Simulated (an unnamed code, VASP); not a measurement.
# Cross-check of SmS between VASP and the unnamed code, part 2 of 2

One calculation is typed for both programs; each brings its own data sets and cutoff. How far apart do they land?  The cell comes out of the VASP series on this material, whose earlier steps may have relaxed, scaled or displaced it; both programs get it as it stands.

VASP 6.6.1 and the unnamed code.

So far: Set-up; VASP: relaxation of cell and atoms, LDA.

In doubt: warnings of the run leave room for a lower electronic state, so energies may not be the lowest and differences between runs may mislead; a part-filled 4f shell, where there is one, can sit in one of many states, so energies may not be the lowest and differences between runs may mislead; derivatives with an open 4f shell can jump between states, which bears on forces and vibrations.

## Step 3: unnamed code: relaxation of cell and atoms, LDA

Level of this step: the unnamed code beside VASP: Kohn-Sham DFT, plane waves, LDA (unnamed code).

The unnamed code runs on its default PAW (the set named soft_2) files.

The same cell, functional (in two slightly different forms), mesh and smearing now go to the unnamed code, which takes its cutoff from its data sets.

Input file input.yaml:

```yaml
crystal:
  lattice:
    - [0.0, 2.80746566, 2.80746566]
    - [2.80746566, 0.0, 2.80746566]
    - [5.6372203502, 5.6372203502, -0.0222890303]
  atoms:
    - { symbol: Sm, position: [0.5, 0.5, 0.25], spin: 5.0 }
    - { symbol: Sm, position: [0.5, 0.5, 0.75], spin: -5.0 }
    - { symbol: S, position: [0.0, 0.0, 0.0] }
    - { symbol: S, position: [0.0, 0.0, 0.5] }
hamiltonian:
  xc: lda
  pseudopotentials: { kind: paw }
magnetization:
  spin_polarized: true
kpoints:
  mp_grid: { grid: [6, 6, 6] }
scf:
  occupations: { method: gaussian, width: 0.03 }
relax:
  f_tol: 0.01
  max_steps: 60
  cell: { stress_tol: 0.05 }
output:
  forces: true
  stress: true
  write_density: true
  write_potential: true
  elf: true
  volumetric_format: npy
```

Started as:

```sh
> dft run input.yaml --threads 4 --pin off --max-ram 9216MiB --backend cpu --events-out ev --progress --plain --runs-dir out
```

Numbers of over 12 decimals in the logs are rounded to 6 here.

Log:

```text
Warning: where an SCF of this run starts from atoms to list the orders of its open shells, Sm (site 0, from 0) starts with 5.22 μB on its 4f shell, in the place of the 5.00 μB that the deck gives it: an open f shell starts with all that it can hold by Hund's first rule. To start from spheres of the given moment, type scf.initial_density.shell_occupations: []
Warning: where an SCF of this run starts from atoms to list the orders of its open shells, Sm (site 1, from 0) starts with -5.22 μB on its 4f shell, in the place of the -5.00 μB that the deck gives it: an open f shell starts with all that it can hold by Hund's first rule. To start from spheres of the given moment, type scf.initial_density.shell_occupations: []
band count auto-derived: 36 (N_el = 44.0; filled up to band 22; 33 by the electrons, moments and atoms)
Engine: dft, aarch64-unknown-linux-gnu
Pseudopotentials: kind: paw
Pseudopotential: Sm, paw, valence charge 16, recommended cutoff 420 eV (normal), Sm.paw
Pseudopotential: S, paw, valence charge 6, recommended cutoff 420 eV (normal), S.paw
Functional definition: SPW92
  exchange = slater_x
  correlation = pw_c
Crystal: 4 atoms, lattice volume = 89.039 Å³
Basis set: ecut = 420 eV, 1767 PW (Γ)
Bands: 36, of which v1, the nominal top of the filled ones, is band 22 counted from 1 (21 counted from 0)
Symmetry: 12 space group operations
Space group: R-3m (ITA 166), of the structure as read, at distance tolerance 4.5e-5 Å
Magnetic group: BNS 166.102 (UNI 1332), of the structure as read, at distance tolerance 4.5e-5 Å
k-points: 32 of 216
Non-local potential: Sm, projectors of the file, l = 0: 3, l = 1: 2, l = 2: 2, l = 3: 3
Non-local potential: S, projectors of the file, l = 0: 2, l = 1: 2, l = 2: 2
PAW form: soft (Blöchl's): semilocal exchange-correlation on the pseudo side does not see the compensation charge
PAW frozen core: Sm, regenerated for the run's functional, and the local potential with it (the file was generated under x = pbe(κ = 0.804, μ = 0.219515), c = pbe(β = 0.066725))
PAW frozen core: S, regenerated for the run's functional, and the local potential with it (the file was generated under x = pbe(κ = 0.804, μ = 0.219515), c = pbe(β = 0.066725))
PAW one-centre angular grid: Sm, 590 points (default); XC on 64 Gauss nodes
PAW one-centre angular grid: S, 110 points (default); XC on 64 Gauss nodes
Initial density: superposition of atomic densities (chi_scale 0.1, normalization cell, long waves kept (reshape's long-wave potential 0.00 eV rms))
Starting moments: Σ|m| = 10 μB on 2 of 4 sites
Starting magnetic order: antiferromagnet; a translation exchanges its spin sublattices: spin-degenerate at every k-point
Initial wavefunctions: pseudopotential atomic-orbital guess
Functional: x = slater, c = lda
SCF iter   1: F=—  HF=-17843.893496 eV  |F-HF|=—  |Δ(HF+E_count)|=         —  Δρ=3.51e-2 (↑3.51e-2 ↓3.51e-2)  dr2=3.81e0  dr2_m=4.00e-1  M=0.000 μB ∫|m|=11.255 μB  β_m=0.30  ethr=3.10e-3  ⟨swp⟩=5.2  Hψ=4117  notcnv=0  defer=105
Mixer restart at iter 1: flushing history
preconditioner: auto → Kerker (q_TF=auto, 2.426 Å⁻¹)  [metal: Δε(μ)=0.005 eV  Ē_g=11.503 eV  σ=0.030 eV  W_gap=0.10  n_scr=22 (ndim 8)  ℏωp=24.9 eV  f_vac=0.000  D(μ)=34.08/eV (n_scr^D=844)]
spin=Collinear: Kerker preconditioning applied to the charge; magnetization (m = ρ↑ − ρ↓) channel mixes plain (no charge-response kernel on spin).
SCF iter   2: F=—  HF=-17844.201500 eV  |F-HF|=—  |Δ(HF+E_count)|=   3.08e-1  Δρ=2.06e-2 (↑2.06e-2 ↓2.06e-2)  dr2=1.54e0  dr2_m=1.26e-1  M=0.000 μB ∫|m|=11.241 μB  β_m=0.46  ethr=3.10e-3  ⟨swp⟩=3.8  Hψ=2574  notcnv=0  defer=157
SCF iter   3: F=—  HF=-17844.651605 eV  |F-HF|=—  |Δ(HF+E_count)|=   4.50e-1  Δρ=8.98e-3 (↑8.98e-3 ↓8.98e-3)  dr2=3.45e-1  dr2_m=1.95e-2  M=0.000 μB ∫|m|=11.337 μB  β_m=0.62  ethr=3.10e-3  ⟨swp⟩=3.4  Hψ=2490  notcnv=0  defer=173
SCF iter   4: F=—  HF=-17844.833259 eV  |F-HF|=—  |Δ(HF+E_count)|=   1.82e-1  Δρ=2.66e-3 (↑2.66e-3 ↓2.66e-3)  dr2=3.01e-2  dr2_m=5.57e-4  M=0.000 μB ∫|m|=11.477 μB  β_m=0.81  ethr=7.84e-4  ⟨swp⟩=3.6  Hψ=2744  notcnv=0  defer=201
SCF iter   5: F=—  HF=-17844.832160 eV  |F-HF|=—  |Δ(HF+E_count)|=   1.10e-3  Δρ=7.19e-4 (↑7.19e-4 ↓7.19e-4)  dr2=1.88e-3  dr2_m=3.98e-5  M=0.000 μB ∫|m|=11.495 μB  β_m=0.91  ethr=6.85e-5  ⟨swp⟩=3.1  Hψ=2533  notcnv=0  defer=202
SCF iter   6: F=—  HF=-17844.831917 eV  |F-HF|=—  |Δ(HF+E_count)|=   2.43e-4  Δρ=2.83e-4 (↑2.83e-4 ↓2.83e-4)  dr2=1.50e-4  dr2_m=2.25e-5  M=0.000 μB ∫|m|=11.494 μB  β_m=0.95  ethr=4.27e-6  ⟨swp⟩=3.0  Hψ=2008  notcnv=0  defer=202
SCF iter   7: F=—  HF=-17844.832188 eV  |F-HF|=—  |Δ(HF+E_count)|=   2.71e-4  Δρ=8.41e-5 (↑8.41e-5 ↓8.41e-5)  dr2=1.38e-5  dr2_m=2.71e-6  M=0.000 μB ∫|m|=11.490 μB  β_m=0.98  ethr=3.42e-7  ⟨swp⟩=2.0  Hψ=2062  notcnv=0  defer=202
SCF iter   8: F=—  HF=-17844.832212 eV  |F-HF|=—  |Δ(HF+E_count)|=   2.46e-5  Δρ=1.08e-5 (↑1.08e-5 ↓1.08e-5)  dr2=2.48e-7  dr2_m=2.97e-8  M=0.000 μB ∫|m|=11.488 μB  β_m=0.99  ethr=3.14e-8  ⟨swp⟩=2.0  Hψ=1876  notcnv=0  defer=202
SCF iter   9: F=—  HF=-17844.832212 eV  |F-HF|=—  |Δ(HF+E_count)|=   4.51e-8  Δρ=3.44e-6 (↑3.44e-6 ↓3.44e-6)  dr2=1.38e-8  dr2_m=4.05e-9  M=0.000 μB ∫|m|=11.488 μB  β_m=0.99  ethr=5.64e-10  ⟨swp⟩=2.0  Hψ=1869  notcnv=0  defer=202
SCF iter  10: F=-17844.832212 eV  HF=-17844.832212 eV  |F-HF|=3.30e-8  |Δ(HF+E_count)|=   6.30e-8  Δρ=4.92e-6 (↑4.92e-6 ↓4.92e-6)  dr2=3.52e-8  dr2_m=9.81e-9  M=0.000 μB ∫|m|=11.488 μB  ethr=3.13e-11  ⟨swp⟩=5.8  Hψ=6163  notcnv=0
SCF 1 converged in 10 iterations: F = -17844.832212 eV  dr2 = 3.52e-8
  greatest PAW one-centre occupation: 0.990 electrons in one spin orbital (limit 2), on the Sm atom at site 1 (counted from 0), in its partial waves of l = 0
relax step   1: F+E_penalty+E_count = -17844.83221240 eV  Δ(F+E_penalty+E_count) = +0.000e0 eV  max|allowed force component| = 1.010e-28 eV/Å  Δτ_max = 0.0000 Å  P = -0.036 GPa  Ω = 89.039 Å³  (10 SCF iters, dr2 threshold 1.00e-7 eV, accepted)
[...]
relax step   2: F+E_penalty+E_count = -17844.83228473 eV  Δ(F+E_penalty+E_count) = -7.232e-5 eV  max|allowed force component| = 8.400e-30 eV/Å  Δτ_max = 0.0000 Å  P = +0.038 GPa  Ω = 88.947 Å³  energy of the carried Pulay correction = +2.631e-5 eV  (7 SCF iters, dr2 threshold 1.77e-8 eV, accepted)
[...]
relax step   3: F+E_penalty+E_count = -17844.83228984 eV  Δ(F+E_penalty+E_count) = -5.117e-6 eV  max|allowed force component| = 3.787e-29 eV/Å  Δτ_max = 0.0000 Å  P = -0.004 GPa  Ω = 89.000 Å³  energy of the carried Pulay correction = +1.124e-5 eV  (7 SCF iters, dr2 threshold 9.58e-9 eV, accepted)
[...]
relax step   4: F+E_penalty+E_count = -17844.83227779 eV  Δ(F+E_penalty+E_count) = +1.206e-5 eV  max|allowed force component| = 1.578e-29 eV/Å  Δτ_max = 0.0000 Å  P = -0.004 GPa  Ω = 89.000 Å³  stress off target by 5.25e-3 GPa  SCF on the basis re-selected at this cell (its energy is not comparable with the rows above)  (4 SCF iters)
basis re-selected at this cell: Δ(F+E_penalty+E_count) = +1.206e-5 eV, ΔP = -0.000 GPa vs the last step (what re-selecting the basis moved, of the pressure what is left beyond the Pulay correction that the steps carried, after the strain that the cell walked since its last selection, with what the two solves' SCF thresholds leave and, on support functions, any second-order correction that the steps lacked; it is no m [...]
WARN: an SCF from ferromagnetic starting moments (-5.45, -5.45, 0.00, 0.00 Bohr magnetons, atom by atom) was not made, by what the run has read of turns of its moments that order reads lower: the deck asks for what bars it, or types moments that do (magnetization.spin_polarized, in the input reference, names some of the keys), or the run goes by scf.lower_state_search: light, the default, which as a rule tries one only behind a close that has lost an order of both signs, or on which an open d or half-filled 4f shell of a PAW file has lost a moment that was set nearer to Hund's than to what is left; [rest of the remark cut]
SCF converged after 4 iterations
Magnetization: 0.0000 μB (22.0000 up, 22.0000 down)
Absolute magnetization: 11.4893 μB (∫|ρ↑−ρ↓|, with the PAW one-centre terms)
Spin contamination: 5.6079 ħ² per cell (⟨S²⟩ above its minimum at these occupations)
Per-site moments (μB) at R_I (Å): [(5.486403, 1.160219), (-5.486403, 1.160219), (2.209099048509996e-16, 1.160219), (-2.334072723067283e-16, 1.160219)]
Free energy (F): -17844.832278 eV
Harris-Foulkes:  -17844.832278 eV  (|F-HF|=7.28e-12)
Internal energy: -17844.819640 eV  (E = F + TS)
E sigma→0 (E₀):  -17844.825959 eV
Entropy (-TS):   -0.012638 eV (-3.159 meV/atom)
Fermi energy:    12.137635 eV
--- Per-component energies (eV) ---
  E_band       = 58.061598
  E_kinetic    = 896.898577
  E_local      = -3112.566641  (includes V_loc(G=0)·N_el)
  E_nonlocal   = 864.432868
  E_hartree    = 1212.608502
  E_xc         = -549.089998
  E_vxc        = -568.796918  (∫ρ·V_xc dr)
  E_paw        = -13196.737546  (= ΣΔE_a)
  E_vpaw       = -447.123441  (= ΣTr[D̂ρ^β])
  E_aug_tail   = 0.000002  (compensation charges beyond the density's cutoff)
  E_ewald      = -3962.652010
  E_core_change = 2.286605  (= ΣΔE_core)
  E_smearing   = -0.012638  (= −TS)
  E_closure    = 0.000000  (closes the sum)
  Σ components = -17844.832278   (vs F -17844.832278, Δ=0.00e0)
--- Forces (eV/Å), atoms counted from 1 ---
  atom   1  Sm     0.00000000    -0.00000000     0.00000000
  atom   2  Sm     0.00000000     0.00000000     0.00000000
  atom   3  S      0.00000000     0.00000000    -0.00000000
  atom   4  S     -0.00000000    -0.00000000     0.00000000
  max |Σ_I F_I| component: 7.57e-29 eV/Å
--- Stress (GPa, compression-positive) ---
       -0.004337      -0.000454       0.000454
       -0.000454      -0.004337       0.000454
        0.000454       0.000454      -0.004337
  P = ⅓ Tr σ = -0.0043 GPa (-0.043 kbar)
--- Band table (eV; the first three rows and the last of 64) ---
  k-point 0 ↑: bands = [... 18 lower, 11.9620, 12.0612, 12.2416, 12.3661, 12.3661, 13.2735, 13.3560, 13.3560, ... 10 higher]
  k-point 1 ↑: bands = [... 18 lower, 11.9470, 12.0612, 12.1872, 12.3095, 12.3095, 13.3259, 13.4939, 13.4939, ... 10 higher]
  k-point 2 ↑: bands = [... 18 lower, 11.9294, 12.0612, 12.1412, 12.2334, 12.2334, 13.3672, 13.8346, 13.8346, ... 10 higher]
  k-point 31 ↓: bands = [... 18 lower, 11.9729, 11.9800, 11.9960, 11.9966, 12.1314, 13.9964, 13.9977, 14.8612, ... 10 higher]
--- Relaxed structure (3 steps of the walk, 3 accepted, 1 SCFs on fresh bases) ---
  F+E_penalty+E_count = -17844.83227779 eV   max|allowed force component| = 1.578e-29 eV/Å   (the final SCF, on the basis selected at the relaxed cell)
  cell:  # Å, volume = 88.9997 Å³
    - [1.241472072713301e-11, 2.804899, 2.804899]
    - [2.804899, 1.2414720293452142e-11, 2.804899]
    - [5.640729, 5.640729, -0.030931]
  atoms:
    - { symbol: Sm, position: [0.500000, 0.500000, 0.25] }
    - { symbol: Sm, position: [0.500000, 0.500000, 0.75] }
    - { symbol: S, position: [0, 0, 0] }
    - { symbol: S, position: [0, 0, 0.5] }
```

Wall time 14 s (4 threads of Arm Neoverse V1, shared host); peak memory 0.53 GiB.

## Step 4: Side by side

Known differences besides the PAW data sets themselves: the two LDA forms differ slightly; both relaxations stop at a tolerance, which leaves soft axes loose, and VASP keeps its plane-wave basis; the cutoff is 420 eV in the unnamed code and 450 eV in VASP; the unnamed code makes its cores anew for this functional, VASP keeps those of its PBE data sets; the unnamed code adds a Pulay correction to the stress that steers its cell, VASP none; site moments are counted in spheres of each program's own size. Total energies have different zeros and are not compared.

Both answers:

| quantity | unnamed code | VASP | difference |
| --- | --- | --- | --- |
| volume (Å³) | 89.00 | 88.72 | +0.31 % |
| edge a after relaxation, in the typed setting (Å) | 3.967 | 3.965 | +0.04 % |
| edge c after relaxation, in the typed setting (Å) | 7.977 | 7.964 | +0.17 % |
| moment on Sm1 (μB) | 5.49 | 5.41 | +0.08 |
| moment on Sm2 (μB) | -5.49 | -5.41 | -0.08 |

The walks stopped with 0.00 GPa left in the unnamed code and 0.01 GPa in VASP; each walk ends within a tolerance, so the volume difference is uncertain by about these residues over the bulk modulus, most in soft cells.

## Step 5: Results

| Property | Result |
| --- | --- |
| difference in volume (relaxation of cell and atoms, LDA) | 0.31 % |

The difference in volume is 0.31 % (relaxation of cell and atoms, LDA), within the 1.2 % picked in this series as the mark of a large difference, as far as the stopping tolerances let one tell. Differences of this kind measure data sets and numerical settings, not the functional's error against experiment.

[Lines on the potential files, build, host, timing and source positions are cut from VASP's logs without a mark.]

[Logs are printed without paths, hosts, clocks, repeated set-up lines and the standing remarks that a program may print on its own settings, such as how far it seeks lower states.]

[Hosts, paths, dates, database ids (printed as entryN), source tags and the programs' standing remarks are cut or masked in the printed files.]
